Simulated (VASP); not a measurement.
# AgSbSeS (Pmm2) in VASP: a series of runs

The runs below take AgSbSeS through single point, with r2SCAN.

Program: VASP 6.6.1. These are calculated values, not measurements. Logs are shortened: lines on timing, memory, paths and dates and some standing lists are left out, and cuts for length are marked.

## 1. The cell of the first run

The structure is orthorhombic, space group Pmm2 (No. 25). The conventional cell has a = 3.953 Å, b = 5.782 Å, c = 3.953 Å, α = 90.00°, β = 90.00°, γ = 90.00°. Ag (site symmetry mm2) has 4 Se at 2.76 to 2.83 Å and 2 S at 2.89 Å within 3.6 Å. Within 3.7 Å of Sb (site symmetry mm2) lie 4 S at 2.80 Å and 2 Se at 2.89 Å. Within 3.6 Å of Se (site symmetry mm2) lie 4 Ag at 2.76 to 2.83 Å and 2 Sb at 2.89 Å. S (site symmetry mm2) has 4 Sb at 2.80 Å and 2 Ag at 2.89 Å within 3.7 Å.

## 2. Single point, r2SCAN

POSCAR

```
AgSbSeS
1.0
    3.9533700000      0.0000000000      0.0000000000
    0.0000000000      3.9533700000      0.0000000000
    0.0000000000      0.0000000000      5.7819100000
Ag Sb Se S
1 1 1 1
Direct
    0.0000000000      0.0000000000      0.0000000000
    0.5000000000      0.5000000000      0.5000000000
    0.5000000000      0.5126474375      0.0000000000
    0.0000000000      0.0000000000      0.5000000000
```

INCAR.step1

```
PREC     = Accurate       # precision mode
ENCUT    = 550            # plane-wave cutoff, eV
ISMEAR   = 0              # smearing method
SIGMA    = 0.01           # smearing width, eV
LREAL    = False          # projectors in reciprocal space
LASPH    = True           # aspherical terms in the spheres
NELM     = 120            # most SCF steps
NBANDS   = 22             # bands
GGA      = PE             # functional
ALGO     = Normal         # electronic algorithm
EDIFF    = 1E-5           # SCF threshold, eV
LWAVE    = True           # write WAVECAR
LCHARG   = False          # write CHGCAR
GGA_COMPAT= False
```

INCAR.step2

```
PREC     = Accurate       # precision mode
ENCUT    = 550            # plane-wave cutoff, eV
EDIFF    = 1E-6           # SCF threshold, eV
ISMEAR   = 0              # smearing method
SIGMA    = 0.01           # smearing width, eV
LREAL    = False          # projectors in reciprocal space
LASPH    = True           # aspherical terms in the spheres
NELM     = 120            # most SCF steps
ALGO     = Normal         # electronic algorithm
ISIF     = 2              # what is computed and relaxed
LWAVE    = False          # write WAVECAR
LCHARG   = False          # write CHGCAR
METAGGA  = R2SCAN         # meta-GGA
LMIXTAU  = True         
NBANDS   = 22             # bands
ISTART   = 1            
GGA_COMPAT= False
```

KPOINTS

```
Automatic mesh
0
Gamma
  4 4 3
  0.5 0.5 0.5
```

Potentials or basis: VASP PAW PBE potentials, release 64 (Ag, Sb, Se, S).

Started as:

```
cat potpaw_PBE.64/Ag/POTCAR potpaw_PBE.64/Sb/POTCAR potpaw_PBE.64/Se/POTCAR potpaw_PBE.64/S/POTCAR > POTCAR
cp INCAR.step1 INCAR
mpirun -np 1 vasp_std > vasp.out
cp INCAR.step2 INCAR
mpirun -np 1 vasp_std > vasp.out
```

OUTCAR:

```text
PREC = Accurate
   ENCUT = 550
   EDIFF = 1E-6
   ISMEAR = 0
   LREAL = False
   LASPH = True
   NELM = 120
   ISIF = 2
   METAGGA = R2SCAN
   ISTART = 1

 ion  position               nearest neighbor table
   1  0.000  0.000  0.000-   3 2.76   3 2.76   3 2.83   3 2.83   4 2.89   4 2.89
   2  0.500  0.500  0.500-   4 2.80   4 2.80   4 2.80   4 2.80   3 2.89   3 2.89
   3  0.500  0.513  0.000-   1 2.76   1 2.76   1 2.83   1 2.83   2 2.89   2 2.89
   4  0.000  0.000  0.500-   2 2.80   2 2.80   2 2.80   2 2.80   1 2.89   1 2.89

  LATTYP: Found a simple tetragonal cell.
 ALAT       =     3.9533700000
 C/A-ratio  =     1.4625269074

  Lattice vectors:

 A1 = (   3.9533700000,   0.0000000000,   0.0000000000)
 A2 = (   0.0000000000,   3.9533700000,   0.0000000000)
 A3 = (   0.0000000000,   0.0000000000,   5.7819100000)

Analysis of symmetry for initial positions (statically):
=====================================================================
 Subroutine PRICEL returns:
 Original cell was already a primitive cell.

 Routine SETGRP: Setting up the symmetry group for a
 simple tetragonal supercell.

 Subroutine GETGRP returns: Found  4 space group operations
 (whereof  4 operations were pure point group operations)
 out of a pool of 16 trial point group operations.

The static configuration has the point symmetry C_2v.

Analysis of symmetry for dynamics (positions and initial velocities):
=====================================================================
 Subroutine PRICEL returns:
 Original cell was already a primitive cell.

 Routine SETGRP: Setting up the symmetry group for a
 simple tetragonal supercell.

 Subroutine GETGRP returns: Found  4 space group operations
 (whereof  4 operations were pure point group operations)
 out of a pool of 16 trial point group operations.

The dynamic configuration has the point symmetry C_2v.

 Subroutine INISYM returns: Found  4 space group operations
 (whereof  4 operations are pure point group operations),
 and found     1 'primitive' translations

----------------------------------------------------------------------------------------

                                     Primitive cell

  volume of cell :      90.3662

  direct lattice vectors                    reciprocal lattice vectors
     3.953370000  0.000000000  0.000000000     0.252948750  0.000000000  0.000000000
     0.000000000  3.953370000  0.000000000     0.000000000  0.252948750  0.000000000
     0.000000000  0.000000000  5.781910000     0.000000000  0.000000000  0.172953228

  length of vectors
     3.953370000  3.953370000  5.781910000     0.252948750  0.252948750  0.172953228

  position of ions in fractional coordinates (direct lattice)
     0.000000000  0.000000000  0.000000000
     0.500000000  0.500000000  0.500000000
     0.500000000  0.512647438  0.000000000
     0.000000000  0.000000000  0.500000000

  ion indices of the primitive-cell ions
   primitive index   ion index
                 1           1
                 2           2
                 3           3
                 4           4

----------------------------------------------------------------------------------------

 KPOINTS: Automatic mesh

Automatic generation of k-mesh.
 Grid dimensions read from file:
 generate k-points for:    4    4    3

 Generating k-lattice:

  Cartesian coordinates                     Fractional coordinates (reciprocal lattice)
     0.063237188  0.000000000  0.000000000     0.250000000  0.000000000  0.000000000
     0.000000000  0.063237188  0.000000000     0.000000000  0.250000000  0.000000000
     0.000000000  0.000000000  0.057651076     0.000000000  0.000000000  0.333333333

  Length of vectors
     0.063237188  0.063237188  0.057651076

  Shift w.r.t. Gamma in fractional coordinates (k-lattice)
     0.500000000  0.500000000  0.500000000

 Subroutine IBZKPT returns following result:
 ===========================================

 Found      8 irreducible k-points:

 Following reciprocal coordinates:
            Coordinates               Weight
  0.125000  0.125000  0.166667      8.000000
  0.375000  0.125000  0.166667      8.000000
 -0.125000  0.375000  0.166667      8.000000
  0.375000  0.375000  0.166667      8.000000
  0.125000  0.125000  0.500000      4.000000
  0.375000  0.125000  0.500000      4.000000
 -0.125000  0.375000  0.500000      4.000000
  0.375000  0.375000  0.500000      4.000000
   k-points           NKPTS =      8   k-points in BZ     NKDIM =      8   number of bands    NBANDS=     22
   number of dos      NEDOS =    301   number of ions     NIONS =      4
   total plane-waves  NPLWV =  43200
   dimension x,y,z NGX =    30 NGY =   30 NGZ =   48
   dimension x,y,z NGXF=    60 NGYF=   60 NGZF=   96
   ions per type =               1   1   1   1
   NGX,Y,Z   is equivalent  to a cutoff of  12.62, 12.62, 13.80 a.u.
   NGXF,Y,Z  is equivalent  to a cutoff of  25.23, 25.23, 27.60 a.u.
 SYSTEM =  unknown system
   PREC   = accura    normal or accurate (medium, high low for compatibility)
   ISTART =      1    job   : 0-new  1-cont  2-samecut
   ICHARG =      0    charge: 1-file 2-atom 10-const
   ISPIN  =      1    spin polarized calculation?
   LNONCOLLINEAR =      F non collinear calculations
   LSORBIT =      F    spin-orbit coupling
   LASPH  =      T    aspherical Exc in radial PAW
   ENCUT  =  550.0 eV  40.42 Ry    6.36 a.u.   7.56  7.56 11.06*2*pi/ulx,y,z
   NELM   =    120;   NELMIN=  2; NELMDL=  0     # of ELM steps
   EDIFF  = 0.1E-05   stopping-criterion for ELM
   LREAL  =      F    real-space projection
   EDIFFG = 0.1E-04   stopping-criterion for IOM
   NSW    =      0    number of steps for IOM
   IBRION =     -1    ionic relax: 0-MD 1-quasi-New 2-CG
   NFREE  =      0    steps in history (QN), initial steepest desc. (CG)
   ISIF   =      2    stress and relaxation
   ISYM   =      2    0-nonsym 1-usesym 2-fastsym
   POTIM  = 0.5000    time-step for ionic-motion
   TEBEG  =    0.0;   TEEND  =   0.0 temperature during run
   PSTRESS=    0.0 pullay stress
   NELECT =      28.0000    total number of electrons
   NUPDOWN=      -1.0000    fix difference up-down
   EMIN   =  10.00;   EMAX   =-10.00  energy-range for DOS
   EFERMI =   0.00;   METHOD = LEGACY
   ISMEAR =     0;   SIGMA  =   0.01  broadening in eV -4-tet -1-fermi 0-gaus
   EFERMI_NEDOS =   21; number of points for ismear=-14 and -15
   IALGO  =     38    algorithm
   IMIX   =      4    mixing-type and parameters
     AMIX     =   0.40;   BMIX     =  1.00
     AMIX_MAG =   1.60;   BMIX_MAG =  1.00
  volume/ion in A,a.u.               =      22.59       152.46
  Fermi-wavevector in a.u.,A,eV,Ry     =   1.107793  2.093426 16.697153  1.227206
  Thomas-Fermi vector in A             =   2.244312
   LORBIT       =      0    0 simple, 1 ext, 2 COOP (PROOUT), +10 PAW based schemes
   METAGGA = R2SCAN    functional components
   LHFCALC =     F    Hartree Fock is set to
   AEXX    =    0.0000 exact exchange contribution
   IVDW    =     0    specifies the selected vdW correction
   LEPSILON=     F    determine dielectric tensor
   LRPA    =     F    only Hartree local field effects (RPA)
 non-spin polarized calculation
 Gauss-broadening in eV      SIGMA  =   0.01
  energy-cutoff  :      550.00
  volume of cell :       90.37
 maximum number of plane-waves:      2665
 NGX is ok and might be reduce to    30
   NGX = 15   NGY = 15   NGZ = 23

 number of electron      28.0000006 magnetization

 Free energy of the ion-electron system (eV)
  ---------------------------------------------------
  ext. energy  EPLUGINS =         0.00000000
  ---------------------------------------------------
  free energy    TOTEN  =       -69.74749632 eV

  energy without entropy =      -69.74749632  energy(sigma->0) =      -69.74749632

 E-fermi :   5.8014     XC(G=0): -10.6561

 val. band max:        5.7390449373   @ k =  -0.1250   0.3750   0.5000
 cond. band min:       6.1757155133   @ k =   0.3750   0.1250   0.5000
 fundamental gap:      0.4366705761
 Fermi energy:         5.8014437670

 k-point     1 :       0.1250    0.1250    0.1667
  band No.  band energies     occupation
      1      -8.9611      2.00000
      2      -7.2951      2.00000
      3      -2.5111      2.00000
      4       0.4824      2.00000
      5       0.9764      2.00000
      6       1.6683      2.00000
[... 14 lines left out ...]
     21      13.7457      0.00000
     22      14.5602      0.00000

 k-point     2 :       0.3750    0.1250    0.1667
  band No.  band energies     occupation
      1      -8.2401      2.00000
      2      -7.2973      2.00000
      3      -3.8533      2.00000
      4       0.8174      2.00000
      5       0.9177      2.00000
      6       1.2665      2.00000
[... 14 lines left out ...]
     21      13.3611      0.00000
     22      14.0909      0.00000

 k-point     3 :      -0.1250    0.3750    0.1667
  band No.  band energies     occupation
      1      -8.2403      2.00000
      2      -7.2968      2.00000
      3      -3.8538      2.00000
      4       0.8143      2.00000
      5       0.9240      2.00000
      6       1.2586      2.00000
[... 14 lines left out ...]
     21      13.3578      0.00000
     22      14.0906      0.00000

 k-point     4 :       0.3750    0.3750    0.1667
  band No.  band energies     occupation
      1      -7.7470      2.00000
      2      -7.2565      2.00000
      3      -3.3826      2.00000
      4      -0.4315      2.00000
      5       0.5929      2.00000
      6       1.5235      2.00000
[... 14 lines left out ...]
     21      14.8244      0.00000
     22      15.9511      0.00000

 k-point     5 :       0.1250    0.1250    0.5000
  band No.  band energies     occupation
      1      -8.7616      2.00000
      2      -7.5426      2.00000
      3      -2.9651      2.00000
      4       0.8261      2.00000
      5       0.9634      2.00000
      6       1.6999      2.00000
[... 14 lines left out ...]
     21      13.0096      0.00000
     22      14.2833      0.00000

 k-point     6 :       0.3750    0.1250    0.5000
  band No.  band energies     occupation
      1      -8.1138      2.00000
      2      -7.2676      2.00000
      3      -4.4576      2.00000
      4       0.6960      2.00000
      5       1.2036      2.00000
      6       1.3345      2.00000
[... 14 lines left out ...]
     21      13.7764      0.00000
     22      14.1663      0.00000

 k-point     7 :      -0.1250    0.3750    0.5000
  band No.  band energies     occupation
      1      -8.1139      2.00000
      2      -7.2676      2.00000
      3      -4.4575      2.00000
      4       0.6967      2.00000
      5       1.2029      2.00000
      6       1.3342      2.00000
[... 14 lines left out ...]
     21      13.7680      0.00000
     22      14.1666      0.00000

 k-point     8 :       0.3750    0.3750    0.5000
  band No.  band energies     occupation
      1      -7.6696      2.00000
      2      -7.1563      2.00000
      3      -4.0312      2.00000
      4      -0.3867      2.00000
      5       0.7304      2.00000
      6       1.1361      2.00000
[... 14 lines left out ...]
     21      12.9130      0.00000
     22      15.4288      0.00000

------------------------ aborting loop because EDIFF is reached ----------------------------------------

  FORCE on cell =-STRESS in cart. coord.  units (eV):
  Direction    XX          YY          ZZ          XY          YZ          ZX
  --------------------------------------------------------------------------------------
  -------------------------------------------------------------------------------------
  Total       -0.7897266     -0.8173104     -0.6718382      0.0000000      0.0000000      0.0000000
  in kB      -14.0017099    -14.4907661    -11.9115697      0.0000000      0.0000000      0.0000000
  external PRESSURE =     -13.4680152 kB  Pullay stress =       0.0000000 kB

 VOLUME and BASIS-vectors are now :
 -----------------------------------------------------------------------------
  energy-cutoff  :      550.00
  volume of cell :       90.37
      direct lattice vectors                 reciprocal lattice vectors
     3.953370000  0.000000000  0.000000000     0.252948750  0.000000000  0.000000000
     0.000000000  3.953370000  0.000000000     0.000000000  0.252948750  0.000000000
     0.000000000  0.000000000  5.781910000     0.000000000  0.000000000  0.172953228

 POSITION                                       TOTAL-FORCE (eV/Angst)
 -----------------------------------------------------------------------------------
      0.00000      0.00000      0.00000         0.000000      0.133976      0.000000
      1.97669      1.97669      2.89095         0.000000      0.015143      0.000000
      1.97669      2.02668      0.00000         0.000000     -0.119941      0.000000
      0.00000      0.00000      2.89095         0.000000     -0.029178      0.000000
 -----------------------------------------------------------------------------------
    total drift:                                0.000000      0.000110      0.000000

  FREE ENERGIE OF THE ION-ELECTRON SYSTEM (eV)
  ---------------------------------------------------
  free  energy   TOTEN  =       -69.7474963152 eV

  energy  without entropy=      -69.7474963152  energy(sigma->0) =      -69.74749632
```

Run time: 69 s. Hardware: 1 thread of Intel Xeon Platinum 8488C (Sapphire Rapids), shared host; peak memory 0.22 GiB.

Results:

```yaml
Free_energy: -69.7475 eV
Pressure: -1.3 GPa
Largest_force: 0.134 eV/Å
Band_gap_on_the_k_mesh: 0.44 eV
```

Forces in eV/Å, atoms in the order of the input:
```
Ag   0.000  0.134  0.000
Sb   0.000  0.015  0.000
Se   0.000 -0.120  0.000
S    0.000 -0.029  0.000
```

Stress tensor (GPa, compression positive):
```
-1.40  0.00  0.00
 0.00 -1.45  0.00
 0.00  0.00 -1.19
```

Caveat: the PAW data sets were made with another functional, which shifts forces and pressure a little; spin-orbit coupling is left out, which moves the levels of the heavy elements; a shifted mesh leaves out Γ, where band edges can lie. A k mesh can miss the band edges.

## 3. Single point, r2SCAN

POSCAR: that of step 2 with these lines changed.

```diff
@@ -10,3 +10,3 @@
     0.5000000000      0.5000000000      0.5000000000
-    0.5000000000      0.5126474375      0.0000000000
+    0.5000000000      0.5252948750      0.0000000000
     0.0000000000      0.0000000000      0.5000000000
```

INCAR.step1

```
PREC     = Accurate       # precision mode
ENCUT    = 550            # plane-wave cutoff, eV
ISMEAR   = 0              # smearing method
SIGMA    = 0.01           # smearing width, eV
LREAL    = F              # projectors in reciprocal space
LASPH    = T              # aspherical terms in the spheres
NELM     = 120            # most SCF steps
NBANDS   = 22             # bands
GGA      = PE             # functional
ALGO     = Normal         # electronic algorithm
EDIFF    = 1E-5           # SCF threshold, eV
LWAVE    = T              # write WAVECAR
LCHARG   = F              # write CHGCAR
GGA_COMPAT= F
```

INCAR.step2

```
PREC     = Accurate       # precision mode
ENCUT    = 550            # plane-wave cutoff, eV
EDIFF    = 1E-6           # SCF threshold, eV
ISMEAR   = 0              # smearing method
SIGMA    = 0.01           # smearing width, eV
LREAL    = F              # projectors in reciprocal space
LASPH    = T              # aspherical terms in the spheres
NELM     = 120            # most SCF steps
ALGO     = Normal         # electronic algorithm
ISIF     = 2              # what is computed and relaxed
LWAVE    = F              # write WAVECAR
LCHARG   = T              # write CHGCAR
METAGGA  = R2SCAN         # meta-GGA
LMIXTAU  = T            
LELF     = T              # ELF
LVHAR    = T            
NBANDS   = 22             # bands
ISTART   = 1            
GGA_COMPAT= F
```

KPOINTS is that of step 2.

Potentials or basis: VASP PAW PBE potentials, release 64 (Ag, Sb, Se, S).

Started as:

```
cat potpaw_PBE.64/Ag/POTCAR potpaw_PBE.64/Sb/POTCAR potpaw_PBE.64/Se/POTCAR potpaw_PBE.64/S/POTCAR > POTCAR
cp INCAR.step1 INCAR
mpirun -np 1 vasp_std > vasp.out
cp INCAR.step2 INCAR
mpirun -np 1 vasp_std > vasp.out
```

It took 65 s on 1 thread of Intel Xeon Platinum 8488C (Sapphire Rapids), shared host; peak memory 0.22 GiB.

Results (log left out):

```
Free energy            : -69.7384 eV
Pressure               : -1.2 GPa
Largest force          : 0.268 eV/Å
Band gap on the k mesh : 0.43 eV (least direct gap 0.44 eV)
```

Forces on the atoms (eV/Å):
```
Ag   0.000  0.268  0.000
Sb   0.000  0.030  0.000
Se   0.000 -0.244  0.000
S    0.000 -0.054  0.000
```

Stress tensor (GPa, compression positive):
```
-1.14  0.00  0.00
 0.00 -1.34  0.00
 0.00  0.00 -1.26
```

Levels at points of the mesh, in eV from the valence-band top:
| k point | band 10 | band 11 | band 12 | band 13 | band 14 | band 15 | band 16 | band 17 | band 18 | band 19 |
| --- | --- | --- | --- | --- | --- | --- | --- | --- | --- | --- |
| (0.12, 0.12, 0.17) | -3.20 | -2.82 | -2.03 | -1.37 | -0.91 | 2.19 | 3.38 | 3.93 | 4.06 | 5.45 |

Caveat: the PAW data sets were made with another functional, which shifts forces and pressure a little; spin-orbit coupling is left out, which moves the levels of the heavy elements; a shifted mesh leaves out Γ, where band edges can lie. A k mesh can miss the band edges.
